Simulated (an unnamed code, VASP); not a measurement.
## ZrO2 (Cubic zirconia) in two plane-wave programs

One calculation is typed for both programs; each brings its own data sets. How far apart do they land? The cell is taken from a series of runs on this material, whose earlier steps may have relaxed, scaled, displaced or heated it; both programs get it as it stands.

Main program and level: unnamed code; plane waves, with VASP 6.6.1 beside it; LDA.

## Step 1: Set-up

The structure is tetragonal, space group I4/mmm (No. 139). Conventional cell: a = 3.590 Å, b = 3.590 Å, c = 5.007 Å, α = 90.00°, β = 90.00°, γ = 90.00°. Nearest to O lie 4 Zr at 2.19 Å. Nearest to Zr lie 8 O at 2.19 Å. Farther neighbours and most contacts between anions are not listed.

Coordinates:

```cif
data_structure
_symmetry_space_group_name_H-M 'P 1'
_symmetry_Int_Tables_number 1
_cell_length_a 3.5651
_cell_length_b 3.5651
_cell_length_c 3.5898
_cell_angle_alpha 59.770
_cell_angle_beta 59.770
_cell_angle_gamma 60.459
_cell_volume 32.26
loop_
_atom_site_label
_atom_site_type_symbol
_atom_site_fract_x
_atom_site_fract_y
_atom_site_fract_z
_atom_site_occupancy
O1 O 0.25000 0.25000 0.25000 1
O2 O 0.75000 0.75000 0.75000 1
Zr3 Zr 0.00000 0.00000 0.00000 1
```

## Step 2: VASP: zone-centre phonons, LDA

Second derivatives magnify differences that forces hide, and they need a tight electronic threshold.

Lines of VASP's logs that name or quote its potential files are left out.

The input, INCAR:

```
SYSTEM = ZrO2
PREC = Accurate
ENCUT = 600
EDIFF = 1E-08
NELM = 120
ISMEAR = 0
SIGMA = 0.01
LREAL = .FALSE.
ALGO = Normal
GGA = CA
NBANDS = 18
LASPH = .TRUE.
LORBIT = 11
LWAVE = .FALSE.
LCHARG = .FALSE.
ISIF = 2
IBRION = 8
LEPSILON = .TRUE.
GGA_COMPAT = .FALSE.
EFERMI = MIDGAP
KPAR = 2
```

The input, POSCAR:

```
ZrO2
1.0
    0.0000000000      2.5383692420      2.5032886296
    2.5383692420      0.0000000000      2.5032886296
    2.5383692420      2.5383692420      0.0000000000
O Zr
2 1
Direct
    0.2500000000      0.2500000000      0.2500000000
    0.7500000000      0.7500000000      0.7500000000
    0.0000000000      0.0000000000      0.0000000000
```

The input, KPOINTS:

```
Automatic mesh
0
Gamma
8 8 8
0 0 0
```

PAW data sets: O and Zr_sv (LDA family, release 64).

Run with:

```sh
> mpirun -np 2 vasp_std
```

Numbers of over 12 decimals in the logs are rounded to 6 here.

What it wrote:

```text
[banner, memory and clock lines left out]
running    2 mpi-ranks, on    1 nodes
 distrk:  each k-point on    1 cores,    2 groups
 distr:  one band on    1 cores,    1 groups

 POSCAR found type information on POSCAR O Zr
 POSCAR found :  2 types and       3 ions
 LDA part: xc-table for (Slater(with rela. corr.)+CA(PZ))
 , standard interpolation
 POSCAR, INCAR and KPOINTS ok, starting setup
 FFT: planning ... GRIDC
 FFT: planning ... GRID_SOFT
 FFT: planning ... GRID
 WAVECAR not read
 entering main loop
       N       E                     dE             d eps       ncg     rms          rms(c)
DAV:   1     0.204912712278E+03    0.20491E+03   -0.15648E+04  2124   0.153E+03
DAV:   2    -0.272078765123E+02   -0.23212E+03   -0.22535E+03  2640   0.379E+02
DAV:   3    -0.372236642431E+02   -0.10016E+02   -0.99753E+01  2902   0.761E+01
DAV:   4    -0.375139975727E+02   -0.29033E+00   -0.29012E+00  2910   0.985E+00
DAV:   5    -0.375183279088E+02   -0.43303E-02   -0.43301E-02  2716   0.124E+00    0.256E+01
DAV:   6    -0.315354580778E+02    0.59829E+01   -0.24919E+01  2206   0.411E+01    0.939E+00
DAV:   7    -0.314312513321E+02    0.10421E+00   -0.13516E+00  2890   0.853E+00    0.733E+00
DAV:   8    -0.313669175423E+02    0.64334E-01   -0.23851E-01  2182   0.455E+00    0.100E+00
DAV:   9    -0.313631154772E+02    0.38021E-02   -0.27060E-02  2516   0.126E+00    0.475E-01
DAV:  10    -0.313631362529E+02   -0.20776E-04   -0.39885E-03  2228   0.640E-01    0.226E-01
DAV:  11    -0.313630813471E+02    0.54906E-04   -0.95466E-04  2160   0.301E-01    0.983E-02
DAV:  12    -0.313630419897E+02    0.39357E-04   -0.15014E-04  2238   0.109E-01    0.673E-03
DAV:  13    -0.313630419629E+02    0.26748E-07   -0.29511E-06  2582   0.164E-02    0.408E-03
DAV:  14    -0.313630418779E+02    0.85044E-07   -0.39642E-07  2690   0.468E-03    0.432E-03
DAV:  15    -0.313630418560E+02    0.21903E-07   -0.61411E-08  2360   0.246E-03    0.528E-04
DAV:  16    -0.313630418552E+02    0.80900E-09   -0.47517E-09  1092   0.568E-04
   1 F= -.31363042E+02 E0= -.31363042E+02  d E =0.000000E+00
 Linear response reoptimize wavefunctions to high precision
DAV:   1    -0.313630418550E+02    0.16507E-09   -0.36422E-09  2304   0.391E-04
DAV:   2    -0.313630418550E+02   -0.11823E-10   -0.71730E-11  1074   0.588E-05
 Linear response G [H, r] |phi>, progress :
  Direction:   1
       N       E                     dE             d eps       ncg     rms
RMM:   1    -0.900533268757E+02   -0.90053E+02    0.71278E+02  4710   0.160E+02
RMM:   2    -0.915138994837E+02   -0.14606E+01   -0.19389E+01  3795   0.291E+01
RMM:   3    -0.930869267806E+02   -0.15730E+01   -0.10051E+01  4691   0.979E+00
RMM:   4    -0.932870899400E+02   -0.20016E+00   -0.14647E+00  4955   0.392E+00
RMM:   5    -0.933294501207E+02   -0.42360E-01   -0.27496E-01  4984   0.147E+00
RMM:   6    -0.933364414516E+02   -0.69913E-02   -0.51247E-02  5022   0.610E-01
RMM:   7    -0.933374660929E+02   -0.10246E-02   -0.37210E-02  4862   0.247E-01
RMM:   8    -0.933379465758E+02   -0.48048E-03    0.26246E-02  4903   0.118E-01
RMM:   9    -0.933381139694E+02   -0.16739E-03    0.20554E-02  4916   0.585E-02
RMM:  10    -0.933382190843E+02   -0.10511E-03    0.84677E-03  4869   0.312E-02
RMM:  11    -0.933382419876E+02   -0.22903E-04    0.32818E-03  4820   0.168E-02
RMM:  12    -0.933382618527E+02   -0.19865E-04    0.19226E-03  4721   0.936E-03
RMM:  13    -0.933382692290E+02   -0.73763E-05    0.20022E-04  4564   0.538E-03
RMM:  14    -0.933382711384E+02   -0.19094E-05    0.35024E-04  4334   0.315E-03
[...]
RMM:  19    -0.933382736636E+02   -0.12049E-06   -0.44086E-05  3099   0.454E-04
RMM:  20    -0.933382735477E+02    0.11587E-06   -0.55582E-06  2933   0.374E-04
RMM:  21    -0.933382736573E+02   -0.10959E-06   -0.23403E-05  2819   0.326E-04
RMM:  22    -0.933382736186E+02    0.38677E-07    0.11613E-06  2715   0.300E-04
RMM:  23    -0.933382737178E+02   -0.99192E-07   -0.13352E-05  2651   0.283E-04
RMM:  24    -0.933382737183E+02   -0.47631E-09    0.63514E-06  2531   0.273E-04
RMM:  25    -0.933382736358E+02    0.82546E-07   -0.33946E-06  2485   0.266E-04
RMM:  26    -0.933382736830E+02   -0.47218E-07    0.66209E-06  2442   0.263E-04
 Linear response G [H, r] |phi>, progress :
  Direction:   2
       N       E                     dE             d eps       ncg     rms
RMM:   1    -0.897375972037E+02   -0.89738E+02    0.69765E+02  4661   0.157E+02
RMM:   2    -0.901441304993E+02   -0.40653E+00   -0.16993E+01  3765   0.279E+01
RMM:   3    -0.915429187002E+02   -0.13988E+01   -0.83948E+00  4613   0.902E+00
RMM:   4    -0.917634827274E+02   -0.22056E+00   -0.14019E+00  4917   0.363E+00
[...]
RMM:   4    -0.439157186715E+00   -0.72149E-02   -0.86742E-03  3956   0.735E-01    0.116E-01
RMM:   5    -0.442366024407E+00   -0.32088E-02   -0.31077E-03  4442   0.253E-01    0.304E-02
RMM:   6    -0.442779154978E+00   -0.41313E-03   -0.66390E-04  4618   0.102E-01    0.208E-02
RMM:   7    -0.443101088479E+00   -0.32193E-03   -0.13256E-04  4560   0.484E-02    0.332E-03
RMM:   8    -0.443051630571E+00    0.49458E-04   -0.10276E-04  4651   0.217E-02    0.334E-03
RMM:   9    -0.443071158981E+00   -0.19528E-04   -0.78495E-05  4795   0.108E-02    0.138E-03
RMM:  10    -0.443081408160E+00   -0.10249E-04   -0.55296E-05  4908   0.508E-03    0.708E-04
[...]
RMM:  13    -0.361433060646E+00   -0.29177E-07   -0.24118E-08 14435   0.155E-04    0.114E-05
RMM:  14    -0.361433057914E+00    0.27315E-08   -0.22611E-07 14206   0.826E-05    0.913E-06
RMM:  15    -0.361433069983E+00   -0.12068E-07   -0.33480E-08 13915   0.447E-05    0.606E-06
RMM:  16    -0.361433100144E+00   -0.30161E-07   -0.74108E-08 13316   0.271E-05    0.966E-07
RMM:  17    -0.361433099288E+00    0.85528E-09   -0.92807E-09 13521   0.150E-05    0.633E-07
 first order change of Fermi-energy  -0.89005E-04
 force on displaced ion       1 direction 1 : -10.635   0.000  -0.000
 Born effective charge ion    1 direction 1 :  -2.885   0.000   0.000
 Linear response progress:
  Degree of freedom:   2/  4
       N       E                     dE             d eps       ncg     rms          rms(c)
RMM:   1    -0.371052230702E+00   -0.37105E+00    0.16987E-01  7618   0.353E+00
RMM:   2    -0.358130814648E+00    0.12921E-01   -0.11130E-02  6259   0.685E-01    0.207E-01
RMM:   3    -0.359553090346E+00   -0.14223E-02   -0.22834E-03  6720   0.251E-01    0.111E-01
RMM:   4    -0.361361595178E+00   -0.18085E-02   -0.83619E-04  6616   0.172E-01    0.225E-02
RMM:   5    -0.361466195840E+00   -0.10460E-03   -0.31583E-04  7828   0.605E-02    0.643E-03
RMM:   6    -0.361501082835E+00   -0.34887E-04   -0.40802E-05  8069   0.220E-02    0.410E-03
RMM:   7    -0.361483801176E+00    0.17282E-04   -0.86034E-06  7785   0.102E-02    0.121E-03
RMM:   8    -0.361496491311E+00   -0.12690E-04   -0.73768E-07  7975   0.470E-03    0.594E-04
RMM:   9    -0.361501225542E+00   -0.47342E-05   -0.87462E-07  8324   0.230E-03    0.155E-04
RMM:  10    -0.361501100543E+00    0.12500E-06   -0.12099E-06  8428   0.108E-03    0.768E-05
RMM:  11    -0.361500511296E+00    0.58925E-06   -0.42842E-07  8495   0.545E-04    0.429E-05
RMM:  12    -0.361500664105E+00   -0.15281E-06   -0.77363E-07  8413   0.275E-04    0.181E-05
RMM:  13    -0.361500799922E+00   -0.13582E-06   -0.11413E-07  8607   0.146E-04    0.775E-06
RMM:  14    -0.361500799769E+00    0.15334E-09   -0.18990E-07  8625   0.769E-05    0.469E-06
RMM:  15    -0.361500817927E+00   -0.18159E-07   -0.55186E-08  8429   0.416E-05    0.208E-06
RMM:  16    -0.361500824481E+00   -0.65535E-08   -0.68255E-08  8169   0.231E-05    0.351E-07
 first order change of Fermi-energy   0.19879E-03
 force on displaced ion       1 direction 3 :   0.000   0.000 -11.424
 Born effective charge ion    1 direction 3 :   0.000   0.000  -2.840
 Linear response progress:
  Degree of freedom:   3/  4
       N       E                     dE             d eps       ncg     rms          rms(c)
RMM:   1    -0.710166357463E+00   -0.71017E+00    0.18414E+00  4245   0.122E+01
RMM:   2    -0.666595470045E+00    0.43571E-01   -0.99113E-02  5304   0.220E+00    0.203E-01
RMM:   3    -0.668369795736E+00   -0.17743E-02   -0.30357E-02  6168   0.645E-01    0.763E-02
RMM:   4    -0.670020052073E+00   -0.16503E-02   -0.89807E-03  7924   0.273E-01    0.446E-02
RMM:   5    -0.670342541336E+00   -0.32249E-03   -0.66968E-04  7855   0.968E-02    0.151E-02
RMM:   6    -0.670321587229E+00    0.20954E-04   -0.12847E-04  8071   0.425E-02    0.255E-03
RMM:   7    -0.670304476260E+00    0.17111E-04   -0.27992E-05  8275   0.190E-02    0.162E-03
RMM:   8    -0.670303706600E+00    0.76966E-06   -0.64034E-06  8221   0.942E-03    0.129E-03
RMM:   9    -0.670304601604E+00   -0.89500E-06   -0.59908E-06  8047   0.533E-03    0.382E-04
RMM:  10    -0.670305538469E+00   -0.93686E-06   -0.36699E-06  8407   0.307E-03    0.661E-05
RMM:  11    -0.670305208426E+00    0.33004E-06   -0.32792E-06  8740   0.191E-03    0.119E-04
RMM:  12    -0.670305449212E+00   -0.24079E-06   -0.19336E-06  8629   0.121E-03    0.119E-04
RMM:  13    -0.670304596932E+00    0.85228E-06   -0.11664E-06  8135   0.856E-04    0.134E-04
RMM:  14    -0.670305210892E+00   -0.61396E-06   -0.81223E-07  8373   0.613E-04    0.111E-04
[...]
RMM:  24    -0.670310034477E+00   -0.18058E-07    0.62571E-09  6917   0.434E-05    0.342E-06
RMM:  25    -0.670309997809E+00    0.36668E-07    0.29814E-08  6454   0.350E-05    0.595E-06
RMM:  26    -0.670310038676E+00   -0.40867E-07    0.22458E-08  6303   0.284E-05    0.548E-06
RMM:  27    -0.670310101700E+00   -0.63024E-07    0.26624E-08  7354   0.241E-05    0.387E-06
RMM:  28    -0.670310184521E+00   -0.82821E-07    0.21539E-08  7603   0.204E-05    0.137E-06
RMM:  29    -0.670310211967E+00   -0.27445E-07    0.25930E-08  6212   0.153E-05    0.878E-07
RMM:  30    -0.670310223648E+00   -0.11681E-07    0.20260E-08  5035   0.123E-05    0.915E-07
RMM:  31    -0.670310230867E+00   -0.72196E-08    0.21267E-08  4829   0.102E-05    0.853E-07
 first order change of Fermi-energy   0.13888E-03
 force on displaced ion       3 direction 1 :  -5.468   0.000   0.000
 Born effective charge ion    3 direction 1 :   5.768   0.000   0.000
 Linear response progress:
  Degree of freedom:   4/  4
       N       E                     dE             d eps       ncg     rms          rms(c)
RMM:   1    -0.709805633407E+00   -0.70981E+00    0.18201E+00  2679   0.120E+01
RMM:   2    -0.667230480875E+00    0.42575E-01   -0.95590E-02  3280   0.214E+00    0.204E-01
RMM:   3    -0.669099232327E+00   -0.18688E-02   -0.30519E-02  3720   0.632E-01    0.762E-02
RMM:   4    -0.670778664471E+00   -0.16794E-02   -0.90830E-03  4735   0.271E-01    0.450E-02
RMM:   5    -0.671098571973E+00   -0.31991E-03   -0.66794E-04  4689   0.956E-02    0.133E-02
RMM:   6    -0.671079010259E+00    0.19562E-04   -0.12990E-04  4863   0.411E-02    0.289E-03
RMM:   7    -0.671061364136E+00    0.17646E-04   -0.25073E-05  4926   0.182E-02    0.149E-03
RMM:   8    -0.671060735560E+00    0.62858E-06   -0.18340E-05  4913   0.893E-03    0.120E-03
RMM:   9    -0.671061434789E+00   -0.69923E-06   -0.63100E-06  4791   0.511E-03    0.244E-04
RMM:  10    -0.671062148710E+00   -0.71392E-06   -0.51220E-06  5111   0.287E-03    0.589E-05
RMM:  11    -0.671062126305E+00    0.22405E-07   -0.33475E-06  5238   0.180E-03    0.906E-05
RMM:  12    -0.671062303149E+00   -0.17684E-06   -0.21012E-06  5187   0.115E-03    0.990E-05
RMM:  13    -0.671061720322E+00    0.58283E-06   -0.17691E-06  4861   0.822E-04    0.109E-04
RMM:  14    -0.671062638078E+00   -0.91776E-06   -0.12452E-06  4885   0.617E-04    0.916E-05
 first order change of Fermi-energy  -0.31388E-03
 force on displaced ion       3 direction 3 :   0.000   0.000  -5.533
 Born effective charge ion    3 direction 3 :   0.000   0.000   5.678
 Born effective charges drift removed
 Linear response finished
```

Hardware: 2 MPI ranks of Intel Xeon Platinum 8488C (Sapphire Rapids), shared host.

(Part 1 of 2 ends here.)

[Lines on the potential files, build, host, timing and source positions are cut from VASP's logs without a mark.]

[Logs are printed without paths, hosts, clocks, repeated set-up lines and the standing remarks that a program may print on its own settings, such as how far it seeks lower states.]

[Hosts, paths, dates, database ids (printed as entryN), source tags and the programs' standing remarks are cut or masked in the printed files.]

[VASP runs that did not converge can be left out without a line of their own.]
